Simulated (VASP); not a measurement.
# In with rev-vdW-DF2: from relaxation to properties, part 3 of 3

Wanted: the relaxed cell of In and its properties. The start is a cell from a database of measured crystal structures.

VASP 6.6.1; rev-vdW-DF2; plane waves and PAW (In_d).

Still holding for the runs below: This run has no spin polarisation. Its electron count is odd, so without a moment it is a metal by construction.

So far. Step 3 (Second relaxation): It ends with forces that vanish by symmetry and a pressure of -0.02 GPa. Step 4 (Density, ELF and potential (rev-vdW-DF2)): In this run the pressure is 0.03 GPa, small enough to go on. The relaxed cell has a = 3.304, c = 4.943 Å (conventional setting).

**5. Band structure (rev-vdW-DF2)**

Levels along the symmetry lines show where the bands peak and cross; KPOINTS_OPT computes them in the converged potential.

INCAR reads:

```
SYSTEM = In
PREC = Accurate
ENCUT = 400
EDIFF = 1E-06
NELM = 100
ISMEAR = 1
SIGMA = 0.2
LREAL = .FALSE.
ALGO = Normal
GGA = MK
AGGAC = 0
LUSE_VDW = .TRUE.
PARAM1 = 0.1234
PARAM2 = 0.711357
ZAB_VDW = -1.8867
LASPH = .TRUE.
NBANDS = 17
LORBIT = 11
LWAVE = .FALSE.
LCHARG = .FALSE.
KPAR = 2
```

POSCAR reads:

```
In
1.0
   -1.6519493907      1.6519493907      2.4714199180
    1.6519493907     -1.6519493907      2.4714199180
    1.6519493907      1.6519493907     -2.4714199180
In
1
Direct
    0.0000000000      0.0000000000      0.0000000000
```

KPOINTS reads:

```
Automatic mesh
0
Gamma
9 9 9
0 0 0
```

KPOINTS_OPT reads:

```
Line mode
16
Line-mode
Reciprocal
  0.00000000   0.00000000   0.00000000 GAMMA
  0.50000000  -0.50000000   0.00000000 X

  0.50000000  -0.50000000   0.00000000 X
  0.50000000  -0.50000000   0.22339343 Y

  0.50000000  -0.50000000   0.22339343 Y
  0.36169671  -0.36169671   0.36169671 S

  0.36169671  -0.36169671   0.36169671 S
  0.00000000   0.00000000   0.00000000 GAMMA

  0.00000000   0.00000000   0.00000000 GAMMA
  0.50000000   0.50000000  -0.50000000 Z

  0.50000000   0.50000000  -0.50000000 Z
  0.63830329   0.36169671  -0.36169671 S1

  0.63830329   0.36169671  -0.36169671 S1
  0.50000000   0.00000000   0.00000000 N

  0.50000000   0.00000000   0.00000000 N
  0.75000000  -0.25000000  -0.25000000 P

  0.75000000  -0.25000000  -0.25000000 P
  0.77660657   0.22339343  -0.50000000 Y1

  0.77660657   0.22339343  -0.50000000 Y1
  0.50000000   0.50000000  -0.50000000 Z

  0.50000000  -0.50000000   0.00000000 X
  0.75000000  -0.25000000  -0.25000000 P
```

Potentials, in the order of the species: In_d (PBE family, release 64).

Launch:

```bash
mpirun -np 2 vasp_std
```

What it wrote:

```text
[... set-up lines as in an earlier step ...]
 entering main loop
       N       E                     dE             d eps       ncg     rms          rms(c)
DAV:   1     0.807948140894E+02    0.80795E+02   -0.47043E+03  2704   0.795E+02
DAV:   2     0.480498574536E+01   -0.75990E+02   -0.72187E+02  2902   0.220E+02
DAV:   3     0.296041372445E+00   -0.45089E+01   -0.44920E+01  3196   0.507E+01
DAV:   4     0.208982436445E+00   -0.87059E-01   -0.87018E-01  3148   0.675E+00
DAV:   5     0.205133686934E+00   -0.38487E-02   -0.38485E-02  3650   0.130E+00    0.195E+00
DAV:   6     0.229021408626E+00    0.23888E-01   -0.27814E-02  3226   0.278E+00    0.963E-01
DAV:   7     0.233509334322E+00    0.44879E-02   -0.82936E-03  3987   0.134E+00    0.245E-01
DAV:   8     0.233870855057E+00    0.36152E-03   -0.77027E-04  3240   0.351E-01    0.232E-02
DAV:   9     0.233864898460E+00   -0.59566E-05   -0.16249E-05  3591   0.434E-02    0.170E-02
DAV:  10     0.233862041151E+00   -0.28573E-05   -0.31002E-06  2789   0.123E-02    0.180E-03
DAV:  11     0.233861998167E+00   -0.42985E-07   -0.59609E-08  1741   0.181E-03
   1 F= 0.23386200E+00 E0= 0.23367165E+00  d E =0.571031E-03
 Start KPOINTS_OPT (optional k-point list driver)
k-point batch [1-75\176]
       N       E                     dE             ncg
DAV:   1     0.105325278202E+04   -0.23548E+05     2686
DAV:   2    -0.452594184173E+04   -0.55792E+04     2784
DAV:   3    -0.487445679961E+04   -0.34851E+03     3260
DAV:   4    -0.488144330041E+04   -0.69865E+01     3325
DAV:   5    -0.488172320651E+04   -0.27991E+00     3605
DAV:   6    -0.488173288544E+04   -0.96789E-02     3488
DAV:   7    -0.488173297622E+04   -0.90778E-04     3584
DAV:   8    -0.488173297673E+04   -0.50999E-06     2570
[...]
k-point batch [151-176\176]
       N       E                     dE             ncg
DAV:   1     0.227093723129E+05   -0.11555E+05      917
DAV:   2     0.207200588109E+05   -0.19893E+04      940
DAV:   3     0.206027930612E+05   -0.11727E+03     1262
DAV:   4     0.206005940161E+05   -0.21990E+01     1280
DAV:   5     0.206005053843E+05   -0.88632E-01     1400
DAV:   6     0.206005024597E+05   -0.29246E-02     1334
DAV:   7     0.206005024193E+05   -0.40344E-04     1352
DAV:   8     0.206005024191E+05   -0.19744E-06     1078
```

The job ended after 17 s (2 MPI ranks of Intel Xeon 6975P-C (Granite Rapids), shared host; peak memory 0.52 GiB).

Parts of OUTCAR (step 5):

```text
   k-points           NKPTS =     75   k-points in BZ     NKDIM =     75   number of bands    NBANDS=     17

   NELECT =      13.0000    total number of electrons

 E-fermi :   7.0616

 k-point     1 :       0.0000    0.0000    0.0000
  band No.  band energies     occupation
    ...
      2      -7.4890      2.00000
      3      -7.4890      2.00000
      4      -7.3950      2.00000
      5      -7.3165      2.00000
      6      -2.2799      2.00000
      7      17.2247      0.00000
      8      17.2247      0.00000
      9      17.3426      0.00000
     10      18.7064      0.00000
     11      20.8081      0.00000
    ...

Total vdW correction in eV:      2.2149849

  Total       -0.0043525     -0.0043525      0.0218391      0.0000000     -0.0000000      0.0000000
  in kB       -0.2584923     -0.2584923      1.2970183      0.0000000     -0.0000000      0.0000000
  external PRESSURE =       0.2600112 kB  Pullay stress =       0.0000000 kB

 POSITION                                       TOTAL-FORCE (eV/Angst)
 -----------------------------------------------------------------------------------
      0.00000      0.00000      0.00000         0.000000      0.000000     -0.000000
 -----------------------------------------------------------------------------------
    total drift:                               -0.000000      0.000000      0.000000

  FREE ENERGIE OF THE ION-ELECTRON SYSTEM (eV)
  ---------------------------------------------------
  free  energy   TOTEN  =         0.2338619982 eV

  energy  without entropy=        0.2332909668  energy(sigma->0) =        0.23367165

Total vdW correction in eV:      2.2149852

[... 10 parts as in an earlier step ...]

[... 6 further parts left out ...]
```

Spin-orbit coupling is off here; with elements this heavy it splits and shifts levels by tenths of an eV or more.

Numbers from this step:

```
bands    : 17
pressure : 0.02600 GPa
```

The electronic bands at the labelled points (eV, zero at the Fermi level; # counts the bands kept):

| point | #1 | #2 | #3 | #4 |
| --- | --- | --- | --- | --- |
| Γ | -9.34 | 10.16 | 10.16 | 10.28 |
| 0.53 of the way | -7.22 | 5.47 | 5.63 | 5.72 |
| X | -1.91 | -1.90 | 3.54 | 3.87 |
| 0.47 of the way | -1.82 | -1.51 | 2.38 | 2.41 |
| Y | -1.85 | -0.17 | 0.12 | 1.40 |
| 0.53 of the way | -2.37 | -0.83 | -0.13 | 3.56 |
| S | -2.56 | -1.10 | -0.32 | 5.73 |
| 0.47 of the way | -7.10 | 2.79 | 3.57 | 9.82 |
| Γ | -9.34 | 10.16 | 10.16 | 10.28 |
| 0.53 of the way | -7.44 | 4.64 | 6.13 | 6.13 |
| Z | -2.85 | -2.43 | 4.45 | 4.45 |
| 0.53 of the way | -2.66 | -2.05 | 1.97 | 4.82 |
| S1 | -2.56 | -1.10 | -0.32 | 5.73 |
| 0.47 of the way | -3.78 | -2.42 | 3.14 | 7.13 |
| N | -4.35 | -3.20 | 7.49 | 8.65 |
| 0.47 of the way | -3.66 | -2.30 | 4.34 | 5.46 |
| P | -1.53 | -0.02 | -0.02 | 1.72 |
| 0.47 of the way | -2.03 | -0.96 | 0.25 | 4.57 |
| Y1 | -1.85 | -0.17 | 0.12 | 1.40 |
| 0.47 of the way | -2.47 | -1.67 | 2.12 | 2.49 |
| Z | -2.85 | -2.43 | 4.45 | 4.45 |
| jump to X | -1.91 | -1.90 | 3.54 | 3.87 |
| 0.53 of the way | -1.72 | -1.34 | 1.86 | 2.49 |
| P | -1.53 | -0.02 | -0.02 | 1.72 |

The electronic bands as a text plot (rows in eV, shown from -8.0 to 1.4 only; labels by their first letter):

```
    1.2 |      *   *     *                                *
    0.8 |
    0.4 |                *           *              ******      *
    0.0 |           **  *                **        *
   -0.4 |             ***                           *   **      *
   -0.8 |       *    *                               * *
   -1.1 |          *  **                  *       *   *   *    *
   -1.5 |         *                   *  *         **         ***
   -1.9 |        ****                   *  *     *   ***** * **
   -2.3 |            **                * *                * *
   -2.7 |       *      *               ** * *   * *        **
   -3.1 |                                    *** *
   -3.5 |               *             *    *
   -3.9 |                                   *   *
   -4.3 |                                    ***
   -4.7 |      *
   -5.1 |                *           *
   -5.5 |     *
   -5.8 |
   -6.2 |                           *
   -6.6 |    *            *
   -7.0 |
   -7.4 |                          *
   -7.8 |   *              *
         Γ      X   Y  S       Γ      Z  S    N    P    Y   Z|X P
```

There is no gap at this level.

**6. Total and projected DOS (rev-vdW-DF2)**

A density of states needs more k-points than a total energy; ISMEAR = -5 takes tetrahedra, and LORBIT projects the states on the PAW spheres. The mesh is finer than in the run before.

INCAR, as its differences from that of step 5:

```diff
@@ -5,3 +5,3 @@
 NELM = 100
-ISMEAR = 1
+ISMEAR = -5
 SIGMA = 0.2
@@ -21 +21,2 @@
 KPAR = 2
+NEDOS = 2001
```

POSCAR is that of step 5.

KPOINTS reads:

```
Automatic mesh
0
Gamma
14 14 14
0 0 0
```

Launch:

```bash
mpirun -np 2 vasp_std
```

What it wrote:

```text
[... set-up lines as in an earlier step ...]
 entering main loop
       N       E                     dE             d eps       ncg     rms          rms(c)
DAV:   1     0.812693638014E+02    0.81269E+02   -0.47039E+03  8671   0.793E+02
DAV:   2     0.490504956072E+01   -0.76364E+02   -0.72795E+02  9499   0.224E+02
DAV:   3     0.282763698687E+00   -0.46223E+01   -0.46055E+01 10167   0.512E+01
DAV:   4     0.194809978611E+00   -0.87954E-01   -0.87902E-01 10536   0.679E+00
DAV:   5     0.191225695885E+00   -0.35843E-02   -0.35824E-02 11652   0.129E+00    0.195E+00
DAV:   6     0.215519342958E+00    0.24294E-01   -0.28194E-02 10790   0.280E+00    0.958E-01
DAV:   7     0.220136840155E+00    0.46175E-02   -0.83101E-03 12751   0.134E+00    0.245E-01
DAV:   8     0.220504051538E+00    0.36721E-03   -0.78572E-04 10682   0.351E-01    0.249E-02
DAV:   9     0.220499352001E+00   -0.46995E-05   -0.15895E-05 11589   0.420E-02    0.170E-02
DAV:  10     0.220496286716E+00   -0.30653E-05   -0.30565E-06  9292   0.120E-02    0.181E-03
DAV:  11     0.220496233848E+00   -0.52868E-07   -0.55136E-08  5588   0.184E-03
   1 F= 0.22049623E+00 E0= 0.22049623E+00  d E =0.000000E+00
 -----------------------------------------------------------------------------
|                                                                             |
|           W    W    AA    RRRRR   N    N  II  N    N   GGGG   !!!           |
|           W    W   A  A   R    R  NN   N  II  NN   N  G    G  !!!           |
|           W    W  A    A  R    R  N N  N  II  N N  N  G       !!!           |
|           W WW W  AAAAAA  RRRRR   N  N N  II  N  N N  G  GGG   !            |
|           WW  WW  A    A  R   R   N   NN  II  N   NN  G    G                |
|           W    W  A    A  R    R  N    N  II  N    N   GGGG   !!!           |
|                                                                             |
|     Tetrahedron method does not include variations of the Fermi             |
|     occupations, so forces and stress will be inaccurate. We suggest        |
|     using a different smearing scheme ISMEAR = 1 or 2 for metals in         |
|     relaxations.                                                            |
|                                                                             |
 -----------------------------------------------------------------------------
```

It took 20 s on 2 MPI ranks; peak memory 0.62 GiB.

OUTCAR, selected parts (step 6):

```text
   k-points           NKPTS =    244   k-points in BZ     NKDIM =    244   number of bands    NBANDS=     17

   NELECT =      13.0000    total number of electrons

 E-fermi :   7.0562

 k-point     1 :       0.0000    0.0000    0.0000
  band No.  band energies     occupation
    ...
      2      -7.4935      2.00000
      3      -7.4935      2.00000
      4      -7.3993      2.00000
      5      -7.3220      2.00000
      6      -2.2812      2.00000
      7      17.2229      0.00000
      8      17.2229      0.00000
      9      17.3423      0.00000
     10      18.7056      0.00000
     11      20.8062      0.00000
    ...

Total vdW correction in eV:      2.2145589

  Total       -0.0269284     -0.0269284     -0.0458363      0.0000000      0.0000000      0.0000000
  in kB       -1.5992686     -1.5992686     -2.7222009      0.0000000      0.0000000      0.0000000
  external PRESSURE =      -1.9735794 kB  Pullay stress =       0.0000000 kB

 POSITION                                       TOTAL-FORCE (eV/Angst)
 -----------------------------------------------------------------------------------
      0.00000      0.00000      0.00000        -0.000000      0.000000      0.000000
 -----------------------------------------------------------------------------------
    total drift:                               -0.000000      0.000000     -0.000000

  FREE ENERGIE OF THE ION-ELECTRON SYSTEM (eV)
  ---------------------------------------------------
  free  energy   TOTEN  =         0.2204962338 eV

  energy  without entropy=        0.2204962338  energy(sigma->0) =        0.22049623

Total vdW correction in eV:      2.2145591

[... 6 parts as in an earlier step ...]

[... 10 further parts left out ...]
```

With tetrahedra the forces and stress of a metal are not exact derivatives of the energy.

This step gave:

```yaml
irreducible_k_points: 244
free_energy_toten: 0.2205 eV
fermi_energy: 7.056 eV
pressure: -0.1974 GPa
dos_at_the_fermi_level: 0.4014 states/eV/cell
```

The density of states has structure finer than the step of the table below, so its rows give means over 1 eV, whole bins alone (the curve runs from -12.0 to 7.92 eV). Peaks (eV: height): total -4.2: 0.455, -0.8: 0.651, 3.9: 0.740; In p -0.8: 0.209, 4.6: 0.285; In s -4.2: 0.207, -0.5: 0.0781; In d 4.7: 0.0368.

States under -12.0 eV and over 7.9 eV are left out. The density of states by energy, zero at the Fermi level; means over each step; values in states/eV/cell:

| energy (eV) | total | In p | In s | In d |
| --- | --- | --- | --- | --- |
| -10 | 0 | 0 | 0 | 0 |
| -9 | 0.0775 | 0.00147 | 0.0362 | 2.9e-5 |
| -8 | 0.182 | 0.00818 | 0.0808 | 7.6e-4 |
| -7 | 0.243 | 0.0172 | 0.103 | 0.00210 |
| -6 | 0.296 | 0.0266 | 0.121 | 0.00402 |
| -5 | 0.366 | 0.0348 | 0.155 | 0.00710 |
| -4 | 0.415 | 0.0370 | 0.189 | 0.00929 |
| -3 | 0.356 | 0.0389 | 0.161 | 0.00683 |
| -2 | 0.308 | 0.0739 | 0.0715 | 0.00610 |
| -1 | 0.513 | 0.164 | 0.0569 | 0.0129 |
| 0 | 0.452 | 0.138 | 0.0697 | 0.0127 |
| 1 | 0.515 | 0.165 | 0.0649 | 0.0197 |
| 2 | 0.531 | 0.180 | 0.0519 | 0.0242 |
| 3 | 0.604 | 0.216 | 0.0425 | 0.0308 |
| 4 | 0.708 | 0.272 | 0.0345 | 0.0356 |
| 5 | 0.671 | 0.271 | 0.0254 | 0.0359 |
| 6 | 0.584 | 0.250 | 0.0183 | 0.0325 |
| 7 | 0.506 | 0.227 | 0.0146 | 0.0286 |

The finer mesh and the other smearing move the Fermi level by -0.01 eV from the 9×9×9 run, a small shift, which tests the Fermi level alone. Of the states within 0.3 eV of the Fermi level, the largest shares in the PAW spheres are In p 30 % and In s 16 %. The rest lies in smaller channels or between the spheres.

**7. Field gradients at the nuclei (rev-vdW-DF2)**

Field gradients probe how far the charge around each nucleus departs from cubic symmetry; LASPH keeps the non-spherical terms inside the spheres.

INCAR, as its differences from that of step 6:

```diff
@@ -3,5 +3,5 @@
 ENCUT = 400
-EDIFF = 1E-06
+EDIFF = 1E-07
 NELM = 100
-ISMEAR = -5
+ISMEAR = 1
 SIGMA = 0.2
@@ -16,3 +16,3 @@
 LASPH = .TRUE.
-NBANDS = 17
+NBANDS = 12
 LORBIT = 11
@@ -21,2 +21,2 @@
 KPAR = 2
-NEDOS = 2001
+LEFG = .TRUE.
```

POSCAR is that of step 6.

KPOINTS reads:

```
Automatic mesh
0
Gamma
9 9 9
0 0 0
```

Launch:

```bash
mpirun -np 2 vasp_std
```

What it wrote:

```text
[... set-up lines as in an earlier step ...]
 entering main loop
       N       E                     dE             d eps       ncg     rms          rms(c)
DAV:   1     0.740207106175E+02    0.74021E+02   -0.54155E+03  1856   0.113E+03
DAV:   2     0.352418678503E+01   -0.70497E+02   -0.68860E+02  1884   0.263E+02
DAV:   3     0.281954570348E+00   -0.32422E+01   -0.32336E+01  2184   0.593E+01
DAV:   4     0.208161756247E+00   -0.73793E-01   -0.73770E-01  2308   0.882E+00
DAV:   5     0.205173021896E+00   -0.29887E-02   -0.29886E-02  2452   0.152E+00    0.194E+00
DAV:   6     0.228993964941E+00    0.23821E-01   -0.38345E-02  2292   0.393E+00    0.954E-01
DAV:   7     0.233513120996E+00    0.45192E-02   -0.10779E-02  2472   0.189E+00    0.244E-01
DAV:   8     0.233869685234E+00    0.35656E-03   -0.76905E-04  2212   0.466E-01    0.259E-02
DAV:   9     0.233864172965E+00   -0.55123E-05   -0.14870E-05  2648   0.504E-02    0.162E-02
DAV:  10     0.233862028890E+00   -0.21441E-05   -0.24179E-06  2040   0.135E-02    0.172E-03
DAV:  11     0.233862004434E+00   -0.24456E-07   -0.34218E-08  1628   0.224E-03
ion   1
     0.0000000     0.0000000     0.0000000     0.1782818     0.0000000     0.0000000
     0.0000565     0.0000000     0.0000000     0.1782818     0.0000000     0.0000000
     0.0000778     0.0000000     0.0000000     0.1782818     0.0000000     0.0000000
     0.0001071     0.0000000     0.0000000     0.1782818     0.0000000     0.0000000
     0.0001475     0.0000000     0.0000000     0.1782817     0.0000000     0.0000000

     0.0000000     0.0000000     0.0000000   -17.4790512     0.0000000     0.0000000
     0.0000565     0.0000000     0.0000000   -17.4756043     0.0000000     0.0000000
     0.0000778     0.0000000     0.0000000   -17.4737423     0.0000000     0.0000000
     0.0001071     0.0000000     0.0000000   -17.4707627     0.0000000     0.0000000
     0.0001475     0.0000000     0.0000000   -17.4660139     0.0000000     0.0000000

   1 F= 0.23386200E+00 E0= 0.23367167E+00  d E =0.570996E-03
```

Elapsed: 12 s, on 2 MPI ranks; peak memory 0.52 GiB.

OUTCAR, selected parts (step 7):

```text
   NELECT =      13.0000    total number of electrons

 E-fermi :   7.0616

Total vdW correction in eV:      2.2149854

  Total       -0.0035781     -0.0035781      0.0225912      0.0000000      0.0000000      0.0000000
  in kB       -0.2125008     -0.2125008      1.3416822      0.0000000      0.0000000      0.0000000
  external PRESSURE =       0.3055602 kB  Pullay stress =       0.0000000 kB

 POSITION                                       TOTAL-FORCE (eV/Angst)
 -----------------------------------------------------------------------------------
      0.00000      0.00000      0.00000        -0.000000      0.000000     -0.000000
 -----------------------------------------------------------------------------------
    total drift:                                0.000000      0.000000      0.000000

  FREE ENERGIE OF THE ION-ELECTRON SYSTEM (eV)
  ---------------------------------------------------
  free  energy   TOTEN  =         0.2338620044 eV

  energy  without entropy=        0.2332910081  energy(sigma->0) =        0.23367167

Total vdW correction in eV:      2.2149855

 Electric field gradients after diagonalization (V/A^2)
 (convention: |V_zz| > |V_xx| > |V_yy|)
----------------------------------------------------------------------
 ion       V_xx      V_yy      V_zz     asymmetry (V_yy - V_xx)/ V_zz
----------------------------------------------------------------------
   1     -10.965   -10.960    21.925       0.000
----------------------------------------------------------------------

[... 16 parts as in an earlier step ...]

[... 2 further parts left out ...]
```

Numbers from this step:

```
bands                : 12
irreducible k-points : 75
free energy (TOTEN)  : 0.2339 eV
Fermi energy         : 7.062 eV
pressure             : 0.03056 GPa
```

Electric field gradients, by row:

| atom | Vxx (V/Å²) | Vyy (V/Å²) | Vzz (V/Å²) | asymmetry |
| --- | --- | --- | --- | --- |
| In1 | -10.96 | -10.96 | 21.93 | 0 |

The largest gradient, 21.93 V/Å², sits on In1; times the quadrupole moment of a nucleus that has one, it gives the coupling that NMR and NQR see.

**8. What came out**

```
relaxed volume                            : 26.98 Å³/atom
relaxed conventional cell a, b, c         : 3.304, 3.304, 4.943 Å
space group after relaxing, within 0.02 Å : I4/mmm (No. 139)
band gap                                  : none, a metal
DOS at the Fermi level                    : 0.401 states/eV/cell
largest field gradient Vzz                : 21.93 V/Å² on In1
```

With rev-vdW-DF2, In relaxes to 26.98 Å³/atom in space group I4/mmm (held by the symmetry of the run) and comes out as a metal. Against the listed cell the volume lies +3.2 % (a +1.6 %, c -0.1 %). Band structure (rev-vdW-DF2): Of the bands kept, 2 cross the Fermi level on this path. Spin-orbit coupling is left out, and with elements this heavy it would split and shift bands near the Fermi level. The k-sampling is coarse for a metal, so the Fermi level, pressures and the shape of the cell carry errors. No search among competing phases was made. All values are for a static lattice at zero temperature.

[Lines on the potential files, build, host, timing and source positions are cut from VASP's logs without a mark.]

[Logs are printed without paths, hosts, clocks, repeated set-up lines and the standing remarks that a program may print on its own settings, such as how far it seeks lower states.]

[Hosts, paths, dates, database ids (printed as entryN), source tags and the programs' standing remarks are cut or masked in the printed files.]

[A measured line is paired with the nearest computed mode of its activity, which favours agreement.]

[In band tables of VASP the shares of atoms and orbitals are scaled to a sum of 1 inside the atoms' spheres.]
